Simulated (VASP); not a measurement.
A run of VASP 6.6.1 is set up as follows.

INCAR

```
SYSTEM = Y8As7
ALGO     = Fast           ! electronic algorithm
EDIFF    = 1E-6           ! SCF threshold, eV
ENCUT    = 520            ! plane-wave cutoff, eV
GGA      = PE             ! functional
ISIF     = 2              ! what is computed and relaxed
ISMEAR   = 0              ! smearing method
LASPH    = .TRUE.         ! aspherical terms in the spheres
LCHARG   = .FALSE.        ! write CHGCAR
LREAL    = Auto         
LWAVE    = .FALSE.        ! write WAVECAR
NBANDS   = 74             ! bands
NELM     = 80             ! most SCF steps
PREC     = Accurate       ! precision mode
SIGMA    = 0.1            ! smearing width, eV
```

The input KPOINTS:

```
k-points
0
G
  2 2 2
  0 0 0
```

File POSCAR:

```
Y8As7
1.0
    0.0000000000      5.8482840000      5.8482840000
    5.8482840000      0.0000000000      5.8482840000
    5.8482840000      5.8482840000      0.0000000000
Y As
8 7
Direct
    0.0005639261     -0.0009585718     -0.0001458547
    0.0034626396      0.0020046051      0.4969237985
    0.0034909385      0.4961236493      0.0027510634
    0.0034812776      0.4961336522      0.4969193528
    0.4976054514      0.0019881045      0.0027974018
    0.4976118636      0.0019820344      0.4969055025
    0.4976318695      0.4961009930      0.0027838080
    0.5005573430      0.4990592967      0.4998374737
    0.2505392180      0.2490669913      0.2498453392
    0.2505336608      0.2490833209      0.7498396111
    0.2505502469      0.7490662218      0.2498462797
    0.2505414409      0.7490840903      0.7498432874
    0.7505451172      0.2490874246      0.2498266158
    0.7505409279      0.2491011893      0.7498265303
    0.7505503324      0.7490822094      0.2498391836
```

Potentials or basis: VASP PAW PBE potentials, release 64 (Y_sv, As).

Launch:

```sh
$ cat potpaw_PBE.64/Y_sv/POTCAR potpaw_PBE.64/As/POTCAR > POTCAR
$ mpirun -np 1 vasp_std > vasp.out
```

(1) What does it give for the band gap on the k mesh?

(2) Predict the pressure.

Answers

(1) none (metal or under the smearing width).

(2) -1.6 GPa.

Caveat: the k mesh is coarse (spacing up to 0.47 Å⁻¹), so the values aren't converged.

Timing: the PBE single point behind this (15 atoms in its input) took 12 min of wall time on one MPI rank of AMD EPYC 9R45 (Zen 5). The host was shared with other jobs, which can slow a run.
